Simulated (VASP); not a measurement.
# B16N16O (a cell with a defect) in VASP: notebook

The runs below take B16N16O (a cell with a defect) through single point, with PBE.

Everything below comes from runs of VASP 6.6.1. Logs are shortened: lines on timing, memory, paths and dates and some standing lists are left out, and cuts for length are marked.

**1. The cell of the first run**

The cell holds a defect, 33 atoms: a = 6.277 Å, b = 6.277 Å, c = 6.277 Å, α = 109.47°, β = 109.47°, γ = 109.47°.

**2. Single point, PBE**

Contents of INCAR:

```
SYSTEM = B16N16O
  PREC = Accurate
  ENCUT = 520
  EDIFF = 1E-6
  ISMEAR = -1
  SIGMA = 0.01
  LREAL = Auto
  LASPH = .TRUE.
  NELM = 120
  ALGO = Normal
  ISIF = 2
  LWAVE = .FALSE.
  LCHARG = .FALSE.
  GGA = PE
  NBANDS = 89
  NELECT = 136.0
  GGA_COMPAT = .FALSE.
```

Contents of KPOINTS:

```
Automatic mesh
0
Gamma
  1 1 1
  0.25 0.25 0.25
```

Contents of POSCAR:

```
B16N16O
1.0
   -3.6241103800      3.6241103800     -3.6241103800
    3.6241103800      3.6241103800      3.6241103800
    3.6241103800     -3.6241103800     -3.6241103800
B N O
16 16 1
Direct
    0.0048628486      0.0002029464     -0.0055381867
    0.0079907886      0.2679928032      0.7665130773
    0.0012972839      0.5080020493      0.5037459703
   -0.0030688911      0.7563282330      0.2525022430
    0.2479925846      0.0032781838      0.7468483893
    0.2508785342      0.2587941320      0.5041998748
    0.2458515074      0.4929618065      0.2512729759
    0.2677309459      0.7513781906      0.0326038635
    0.5114256481      0.0244099905      0.5080489574
    0.4975659709      0.2349307584      0.2509382730
    0.5004733051      0.4908864007      0.0244040580
    0.5128792462      0.7703102851      0.6959538302
    0.7292273752     -0.0227039167      0.1931113919
    0.7496308653      0.2588090322     -0.0009813443
    0.7540333250      0.5120528365      0.7495883721
    0.7377618835      0.7676071389      0.4765024569
    0.0020359479      0.0033848307      0.2455326706
    0.0032739069      0.2568213720      0.0097240416
    0.0145764048      0.5150905475      0.7637213577
   -0.0052063812      0.7572694295      0.4947118912
    0.2553748101     -0.0083310101      0.0010496369
    0.2517266044      0.2589439619      0.7563316821
    0.2472750292      0.5036408411      0.4949300137
    0.2378020837      0.7542666236      0.2629201101
    0.4943282108      0.0240652162      0.7332610548
    0.5019125549      0.2596642766      0.5036729869
    0.4818703949      0.4553837568      0.2479752010
    0.5327848210      0.7470004266      0.1749507972
    0.7721558415      0.0444956094      0.5530766974
    0.7525146075      0.2555606488      0.2513369916
    0.7507856314      0.5080005317      0.0019235065
    0.7626776533      0.7542613810      0.7297433639
    0.5466254590     -0.1775751654     -0.0772826903
```

Potentials or basis: VASP PAW PBE potentials, release 64 (B, N, O).

On the command line:

```sh
cat potpaw_PBE.64/B/POTCAR potpaw_PBE.64/N/POTCAR potpaw_PBE.64/O/POTCAR > POTCAR
mpirun -np 1 vasp_std > vasp.out
```

OUTCAR:

```text
SYSTEM = B16N16O
   PREC = Accurate
   ENCUT = 520
   EDIFF = 1E-6
   ISMEAR = -1
   LREAL = Auto
   LASPH = .TRUE.
   NELM = 120
   ISIF = 2
   GGA = PE
   NELECT = 136.0

 ion  position               nearest neighbor table
   1  0.005  0.000  0.994-  17 1.58  21 1.58  32 1.58  18 1.59
   2  0.008  0.268  0.767-  29 1.41  19 1.54  18 1.56  22 1.57
   3  0.001  0.508  0.504-  23 1.57  30 1.58  19 1.59  20 1.60
   4  0.997  0.756  0.253-  24 1.50  20 1.52  17 1.56  31 1.56
   5  0.248  0.003  0.747-  25 1.54  20 1.57  22 1.58  21 1.61
   6  0.251  0.259  0.504-  23 1.56  26 1.58  22 1.58  17 1.60
   7  0.246  0.493  0.251-  23 1.51  18 1.51  27 1.58  24 1.64
   8  0.268  0.751  0.033-  24 1.51  19 1.60  21 1.61  28 1.62  33 2.06
   9  0.511  0.024  0.508-  25 1.45  26 1.51  29 1.52  24 1.66
  10  0.498  0.235  0.251-  27 1.43  26 1.53  21 1.54  30 1.56
  11  0.500  0.491  0.024-  28 1.47  27 1.53  22 1.58  31 1.60
  12  0.513  0.770  0.696-  33 1.27  32 1.55  25 1.58  23 1.58
  13  0.729  0.977  0.193-  33 1.41  28 1.49  17 1.57  30 1.60
  14  0.750  0.259  0.999-  31 1.56  18 1.58  30 1.58  25 1.59
  15  0.754  0.512  0.750-  32 1.55  26 1.57  31 1.60  19 1.60
  16  0.738  0.768  0.477-  29 1.56  32 1.58  20 1.60  27 1.72  28 1.83
  17  0.002  0.003  0.246-   4 1.56  13 1.57   1 1.58   6 1.60
  18  0.003  0.257  0.010-   7 1.51   2 1.56  14 1.58   1 1.59
  19  0.015  0.515  0.764-   2 1.54   3 1.59   8 1.60  15 1.60
  20  0.995  0.757  0.495-   4 1.52   5 1.57   3 1.60  16 1.60
  21  0.255  0.992  0.001-  10 1.54   1 1.58   5 1.61   8 1.61
  22  0.252  0.259  0.756-   2 1.57  11 1.58   5 1.58   6 1.58
  23  0.247  0.504  0.495-   7 1.51   6 1.56   3 1.57  12 1.58
  24  0.238  0.754  0.263-   4 1.50   8 1.51   7 1.64   9 1.66
  25  0.494  0.024  0.733-   9 1.45   5 1.54  12 1.58  14 1.59
  26  0.502  0.260  0.504-   9 1.51  10 1.53  15 1.57   6 1.58
  27  0.482  0.455  0.248-  10 1.43  11 1.53   7 1.58  16 1.72
  28  0.533  0.747  0.175-  11 1.47  13 1.49   8 1.62  33 1.82  16 1.83
  29  0.772  0.044  0.553-   2 1.41   9 1.52  16 1.56
  30  0.753  0.256  0.251-  10 1.56   3 1.58  14 1.58  13 1.60
  31  0.751  0.508  0.002-  14 1.56   4 1.56  11 1.60  15 1.60
  32  0.763  0.754  0.730-  15 1.55  12 1.55  16 1.58   1 1.58
  33  0.547  0.822  0.923-  12 1.27  13 1.41  28 1.82   8 2.06

  LATTYP: Found a body centered cubic cell.
 ALAT       =     7.2482207600

  Lattice vectors:

 A1 = (  -3.6241103800,   3.6241103800,  -3.6241103800)
 A2 = (   3.6241103800,   3.6241103800,   3.6241103800)
 A3 = (   3.6241103800,  -3.6241103800,  -3.6241103800)

Analysis of symmetry for initial positions (statically):
=====================================================================
 Subroutine PRICEL returns:
 Original cell was already a primitive cell.

 Routine SETGRP: Setting up the symmetry group for a
 body centered cubic supercell.

 Subroutine GETGRP returns: Found  1 space group operations
 (whereof  1 operations were pure point group operations)
 out of a pool of 48 trial point group operations.

The static configuration has the point symmetry C_1 .

Analysis of symmetry for dynamics (positions and initial velocities):
=====================================================================
 Subroutine PRICEL returns:
 Original cell was already a primitive cell.

 Routine SETGRP: Setting up the symmetry group for a
 body centered cubic supercell.

 Subroutine GETGRP returns: Found  1 space group operations
 (whereof  1 operations were pure point group operations)
 out of a pool of 48 trial point group operations.

The dynamic configuration has the point symmetry C_1 .

 Subroutine INISYM returns: Found  1 space group operations
 (whereof  1 operations are pure point group operations),
 and found     1 'primitive' translations

----------------------------------------------------------------------------------------

                                     Primitive cell

  volume of cell :     190.3988

  direct lattice vectors                    reciprocal lattice vectors
    -3.624110380  3.624110380 -3.624110380     0.000000000  0.137964893 -0.137964893
     3.624110380  3.624110380  3.624110380     0.137964893  0.137964893  0.000000000
     3.624110380 -3.624110380 -3.624110380     0.137964893  0.000000000 -0.137964893

  length of vectors
     6.277143310  6.277143310  6.277143310     0.195111823  0.195111823  0.195111823

  position of ions in fractional coordinates (direct lattice)
     0.004862849  0.000202946  0.994461813
     0.007990789  0.267992803  0.766513077
     0.001297284  0.508002049  0.503745970
     0.996931109  0.756328233  0.252502243
     0.247992585  0.003278184  0.746848389
     0.250878534  0.258794132  0.504199875
[... 25 lines left out ...]
     0.762677653  0.754261381  0.729743364
     0.546625459  0.822424835  0.922717310

  ion indices of the primitive-cell ions
   primitive index   ion index
                 1           1
                 2           2
                 3           3
                 4           4
                 5           5
                 6           6
[... 25 lines left out ...]
                32          32
                33          33

----------------------------------------------------------------------------------------

 KPOINTS: Automatic mesh

Automatic generation of k-mesh.
 Grid dimensions read from file:
 generate k-points for:    1    1    1

 Generating k-lattice:

  Cartesian coordinates                     Fractional coordinates (reciprocal lattice)
     0.000000000  0.137964893 -0.137964893     1.000000000  0.000000000  0.000000000
     0.137964893  0.137964893  0.000000000     0.000000000  1.000000000  0.000000000
     0.137964893  0.000000000 -0.137964893     0.000000000  0.000000000  1.000000000

  Length of vectors
     0.195111823  0.195111823  0.195111823

  Shift w.r.t. Gamma in fractional coordinates (k-lattice)
     0.250000000  0.250000000  0.250000000

 Subroutine IBZKPT returns following result:
 ===========================================

 Found      1 irreducible k-points:

 Following reciprocal coordinates:
            Coordinates               Weight
  0.250000  0.250000  0.250000      2.000000
   k-points           NKPTS =      1   k-points in BZ     NKDIM =      1   number of bands    NBANDS=     89
   number of dos      NEDOS =    301   number of ions     NIONS =     33
   total plane-waves  NPLWV = 110592
   dimension x,y,z NGX =    48 NGY =   48 NGZ =   48
   dimension x,y,z NGXF=    96 NGYF=   96 NGZF=   96
   ions per type =              16  16   1
   NGX,Y,Z   is equivalent  to a cutoff of  12.71, 12.71, 12.71 a.u.
   NGXF,Y,Z  is equivalent  to a cutoff of  25.42, 25.42, 25.42 a.u.
 SYSTEM =  B16N16O
   PREC   = accura    normal or accurate (medium, high low for compatibility)
   ISTART =      0    job   : 0-new  1-cont  2-samecut
   ICHARG =      2    charge: 1-file 2-atom 10-const
   ISPIN  =      1    spin polarized calculation?
   LNONCOLLINEAR =      F non collinear calculations
   LSORBIT =      F    spin-orbit coupling
   LASPH  =      T    aspherical Exc in radial PAW
   ENCUT  =  520.0 eV  38.22 Ry    6.18 a.u.  11.67 11.67 11.67*2*pi/ulx,y,z
   NELM   =    120;   NELMIN=  2; NELMDL= -5     # of ELM steps
   EDIFF  = 0.1E-05   stopping-criterion for ELM
   LREAL  =      T    real-space projection
   EDIFFG = 0.1E-04   stopping-criterion for IOM
   NSW    =      0    number of steps for IOM
[... 5 lines left out ...]
   TEBEG  =    0.0;   TEEND  =   0.0 temperature during run
   PSTRESS=    0.0 pullay stress
   NELECT =     136.0000    total number of electrons
   NUPDOWN=      -1.0000    fix difference up-down
   EMIN   =  10.00;   EMAX   =-10.00  energy-range for DOS
   EFERMI =   0.00;   METHOD = LEGACY
   ISMEAR =    -1;   SIGMA  =   0.01  broadening in eV -4-tet -1-fermi 0-gaus
   EFERMI_NEDOS =   21; number of points for ismear=-14 and -15
   IALGO  =     38    algorithm
   IMIX   =      4    mixing-type and parameters
     AMIX     =   0.40;   BMIX     =  1.00
     AMIX_MAG =   1.60;   BMIX_MAG =  1.00
  volume/ion in A,a.u.               =       5.77        38.94
  Fermi-wavevector in a.u.,A,eV,Ry     =   1.463411  2.765446 29.137862  2.141572
  Thomas-Fermi vector in A             =   2.579509
   LORBIT       =      0    0 simple, 1 ext, 2 COOP (PROOUT), +10 PAW based schemes
   GGA     = PE    functional components
   LHFCALC =     F    Hartree Fock is set to
   AEXX    =    0.0000 exact exchange contribution
   IVDW    =     0    specifies the selected vdW correction
   LEPSILON=     F    determine dielectric tensor
   LRPA    =     F    only Hartree local field effects (RPA)
 non-spin polarized calculation
  energy-cutoff  :      520.00
  volume of cell :      190.40
 maximum number of plane-waves:      5072
 NGX is ok and might be reduce to    48
   NGX = 23   NGY = 23   NGZ = 23

 number of electron     136.0000000 magnetization

 Free energy of the ion-electron system (eV)
  ---------------------------------------------------
  ext. energy  EPLUGINS =         0.00000000
  ---------------------------------------------------
  free energy    TOTEN  =      -250.36149003 eV

  energy without entropy =     -250.36149003  energy(sigma->0) =     -250.36149003

 E-fermi :  10.6868     XC(G=0): -13.0392

 val. band max:       10.4423276110   @ k =   0.2500   0.2500   0.2500
 cond. band min:      13.6254851196   @ k =   0.2500   0.2500   0.2500
 fundamental gap:      3.1831575086
 Fermi energy:        10.6868307869

 k-point     1 :       0.2500    0.2500    0.2500
  band No.  band energies     occupation
      1     -13.4319      2.00000
      2     -11.6546      2.00000
      3     -11.4962      2.00000
      4     -11.2498      2.00000
      5      -9.9282      2.00000
      6      -8.6695      2.00000
[... 72 lines left out ...]
     79      15.8922      0.00000
     80      16.3760      0.00000
 [bands above 80 left out]

------------------------ aborting loop because EDIFF is reached ----------------------------------------

  FORCE on cell =-STRESS in cart. coord.  units (eV):
  Direction    XX          YY          ZZ          XY          YZ          ZX
  --------------------------------------------------------------------------------------
  -------------------------------------------------------------------------------------
  Total       62.5680020     68.0992282     45.7533156    -11.2214096     25.6577472    -13.5628352
  in kB      526.5003064    573.0447411    385.0072543    -94.4264708    215.9060757   -114.1292135
  external PRESSURE =     494.8507673 kB  Pullay stress =       0.0000000 kB

 VOLUME and BASIS-vectors are now :
 -----------------------------------------------------------------------------
  energy-cutoff  :      520.00
  volume of cell :      190.40
      direct lattice vectors                 reciprocal lattice vectors
    -3.624110380  3.624110380 -3.624110380     0.000000000  0.137964893 -0.137964893
     3.624110380  3.624110380  3.624110380     0.137964893  0.137964893  0.000000000
     3.624110380 -3.624110380 -3.624110380     0.137964893  0.000000000 -0.137964893

 POSITION                                       TOTAL-FORCE (eV/Angst)
 -----------------------------------------------------------------------------------
      3.58715     -3.58568     -3.62093         0.000459      0.007800     -0.002070
      3.72020     -1.77773     -1.83565         0.007200      0.024874     -0.013948
      3.66198      0.02013      0.01072         0.007781     -0.004356     -0.001214
      0.04312      5.43891     -1.78707         0.006407     -0.005706      0.015671
      1.81979     -1.79603     -3.59353         0.009813     -0.015672     -0.006036
      1.85596      0.01983     -1.79859        -0.000214     -0.008651     -0.002111
[... 25 lines left out ...]
      2.61417      2.85288     -2.67517         0.004939     -0.000225     -0.005792
      4.34356      1.61756     -2.34450        -0.022587     -0.035495     -0.007346
 -----------------------------------------------------------------------------------
    total drift:                               -0.008969     -0.000293     -0.000092

  FREE ENERGIE OF THE ION-ELECTRON SYSTEM (eV)
  ---------------------------------------------------
  free  energy   TOTEN  =      -250.3614900323 eV

  energy  without entropy=     -250.3614900323  energy(sigma->0) =     -250.36149003
```

Wall time 2.1 min (1 thread of Intel Xeon 8259CL, shared host); peak memory 0.33 GiB.

Results:

```yaml
Free_energy: -250.3615 eV
Largest_force: 0.087 eV/Å
```

Forces in eV/Å, atoms in the order of the input:
```
B    0.000  0.008 -0.002
B    0.007  0.025 -0.014
B    0.008 -0.004 -0.001
B    0.006 -0.006  0.016
B    0.010 -0.016 -0.006
B    0.000 -0.009 -0.002
B    0.000  0.031  0.011
B   -0.024  0.030  0.016
B   -0.036  0.000  0.024
B   -0.021 -0.011 -0.019
B   -0.044  0.012  0.011
B   -0.047  0.005  0.064
B    0.067  0.031 -0.046
B    0.001 -0.001 -0.004
B   -0.001 -0.005 -0.010
B   -0.020 -0.012  0.010
N    0.009  0.003 -0.005
N    0.001 -0.005 -0.003
N    0.007  0.005  0.006
N    0.007 -0.013 -0.002
N   -0.009 -0.003  0.004
N    0.001  0.006 -0.001
N    0.019 -0.009 -0.014
N    0.007 -0.004 -0.028
N    0.021 -0.012 -0.018
N    0.013  0.000  0.003
N    0.023  0.002 -0.008
N    0.031 -0.010  0.015
N   -0.016 -0.003  0.012
N   -0.004 -0.001 -0.008
N    0.002  0.002  0.013
N    0.005  0.000 -0.006
O   -0.023 -0.035 -0.007
```

Caveat: the k points lie up to 1.23 Å⁻¹ apart, too coarse for converged energies, forces and pressures; the cell carries a net charge on a neutralising background, which shifts energy and pressure; the cell is charged against a uniform background, so pressure and absolute levels hang on convention.

**3. Single point, PBE**

Contents of INCAR:

```
SYSTEM = B16N16O
PREC     = Accurate       ! precision mode
ENCUT    = 520            ! plane-wave cutoff, eV
EDIFF    = 1E-6           ! SCF threshold, eV
ISMEAR   = -1             ! smearing method
SIGMA    = 0.01           ! smearing width, eV
LREAL    = Auto         
LASPH    = .TRUE.         ! aspherical terms in the spheres
NELM     = 120            ! most SCF steps
ALGO     = Normal         ! electronic algorithm
ISIF     = 2              ! what is computed and relaxed
LWAVE    = .FALSE.        ! write WAVECAR
LCHARG   = .FALSE.        ! write CHGCAR
GGA      = PE             ! functional
NELECT   = 136.0        
NBANDS   = 89             ! bands
GGA_COMPAT= .FALSE.
```

KPOINTS is that of step 2.

Contents of POSCAR:

```
B16N16O
1.0
   -3.6241103800      3.6241103800     -3.6241103800
    3.6241103800      3.6241103800      3.6241103800
    3.6241103800     -3.6241103800     -3.6241103800
B N O
16 16 1
Direct
    0.0110726484      0.0137550998      0.0132822941
    0.0033904872      0.2573641259      0.7651371535
    0.0678516861      0.5498127240      0.5722060816
    0.0105814934      0.7593990556      0.2634032631
    0.2599519334      0.0087758089      0.7600836374
    0.2718287791      0.2652915886      0.5125891061
    0.2716537017      0.5145333073      0.2597002854
    0.2235802487      0.7469111633     -0.0072737851
    0.5113129308      0.0124091143      0.5054491469
    0.5127152060      0.2530674852      0.2592327224
    0.5246451682      0.5159288222      0.0253742272
    0.4911570878      0.7535612091      0.7201432148
    0.7991957188      0.0356243289      0.2920043511
    0.7608385813      0.2541989353      0.0106180541
    0.7433857464      0.5005358032      0.7582677435
    0.7638790516      0.7572607377      0.5101374699
    0.0398158403      0.0272498599      0.2767138400
    0.0060308594      0.2537030895      0.0060515541
   -0.0304143606      0.4891796370      0.7604059234
    0.0146889842      0.7614704605      0.5142888336
    0.2522776362      0.0125761898      0.0107594681
    0.2612221761      0.2600708591      0.7634365982
    0.2611385694      0.4949693337      0.4779577105
    0.2614242947      0.7596885060      0.2591666372
    0.5090257488      0.0146212434      0.7481202877
    0.5092378009      0.2576777201      0.5075183444
    0.5151239350      0.5043279063      0.2625143553
    0.3363513724      0.6831686236     -0.1578028647
    0.7671544761      0.0149847809      0.5207598009
    0.7532589281      0.2483081103      0.2517063236
    0.7601642089      0.4993153658      0.0117830296
    0.7580479654      0.7580047824      0.7584480636
    0.6425788003     -0.2123813624      0.1043445040
```

Potentials or basis: VASP PAW PBE potentials, release 64 (B, N, O).

On the command line:

```sh
cat potpaw_PBE.64/B/POTCAR potpaw_PBE.64/N/POTCAR potpaw_PBE.64/O/POTCAR > POTCAR
mpirun -np 1 vasp_std > vasp.out
```

It took 2.5 min on 1 thread of Intel Xeon 8259CL, shared host; peak memory 0.33 GiB.

Results (log left out):

```
Free energy   : -252.4836 eV
Largest force : 4.833 eV/Å
```

Forces in eV/Å, atoms in the order of the input:
```
B    0.178 -0.051 -0.067
B    0.266  0.263 -0.044
B    0.602  0.626 -1.312
B   -0.106  0.093 -0.096
B    0.245  0.202  0.058
B   -0.092  0.259  0.099
B   -1.806 -1.076  1.637
B    0.167  0.433  0.545
B    0.064  0.244 -0.075
B   -0.084  0.086  0.072
B    0.343  1.112 -0.346
B    1.369 -1.648 -0.862
B   -0.093 -0.420 -0.270
B    0.023 -0.171 -0.121
B    0.102 -0.220 -0.001
B    0.153  0.102 -0.150
N   -0.030  0.182 -0.096
N    0.441  0.452 -0.440
N    0.307 -0.496  0.113
N    0.090  0.044 -0.074
N    0.483  0.073  0.410
N    0.372  0.604  0.053
N   -1.072  0.752  0.565
N   -0.381  0.383 -0.276
N   -0.160  0.043 -0.079
N   -0.091  0.011  0.026
N    0.186  0.240  0.163
N   -0.906  1.481  4.510
N    0.524 -0.122 -0.481
N   -0.587 -0.579  0.229
N   -0.360 -0.043 -0.444
N    0.461 -0.289  0.166
O   -0.606 -2.567 -3.412
```

Levels at points of the mesh, in eV from the Fermi level:
```
           k point  band 64  band 65  band 66  band 67  band 68  band 69  band 70  band 71  band 72  band 73
(0.25, 0.25, 0.25)    -3.71    -3.21    -2.67    -1.26    -0.27     3.66     3.81     4.10     4.24     4.27
```

Caveat: the k points lie up to 1.23 Å⁻¹ apart, too coarse for converged energies, forces and pressures; the cell carries a net charge on a neutralising background, which shifts energy and pressure; the cell is charged against a uniform background, so pressure and absolute levels hang on convention.

(Continued in part 2 of 2.)
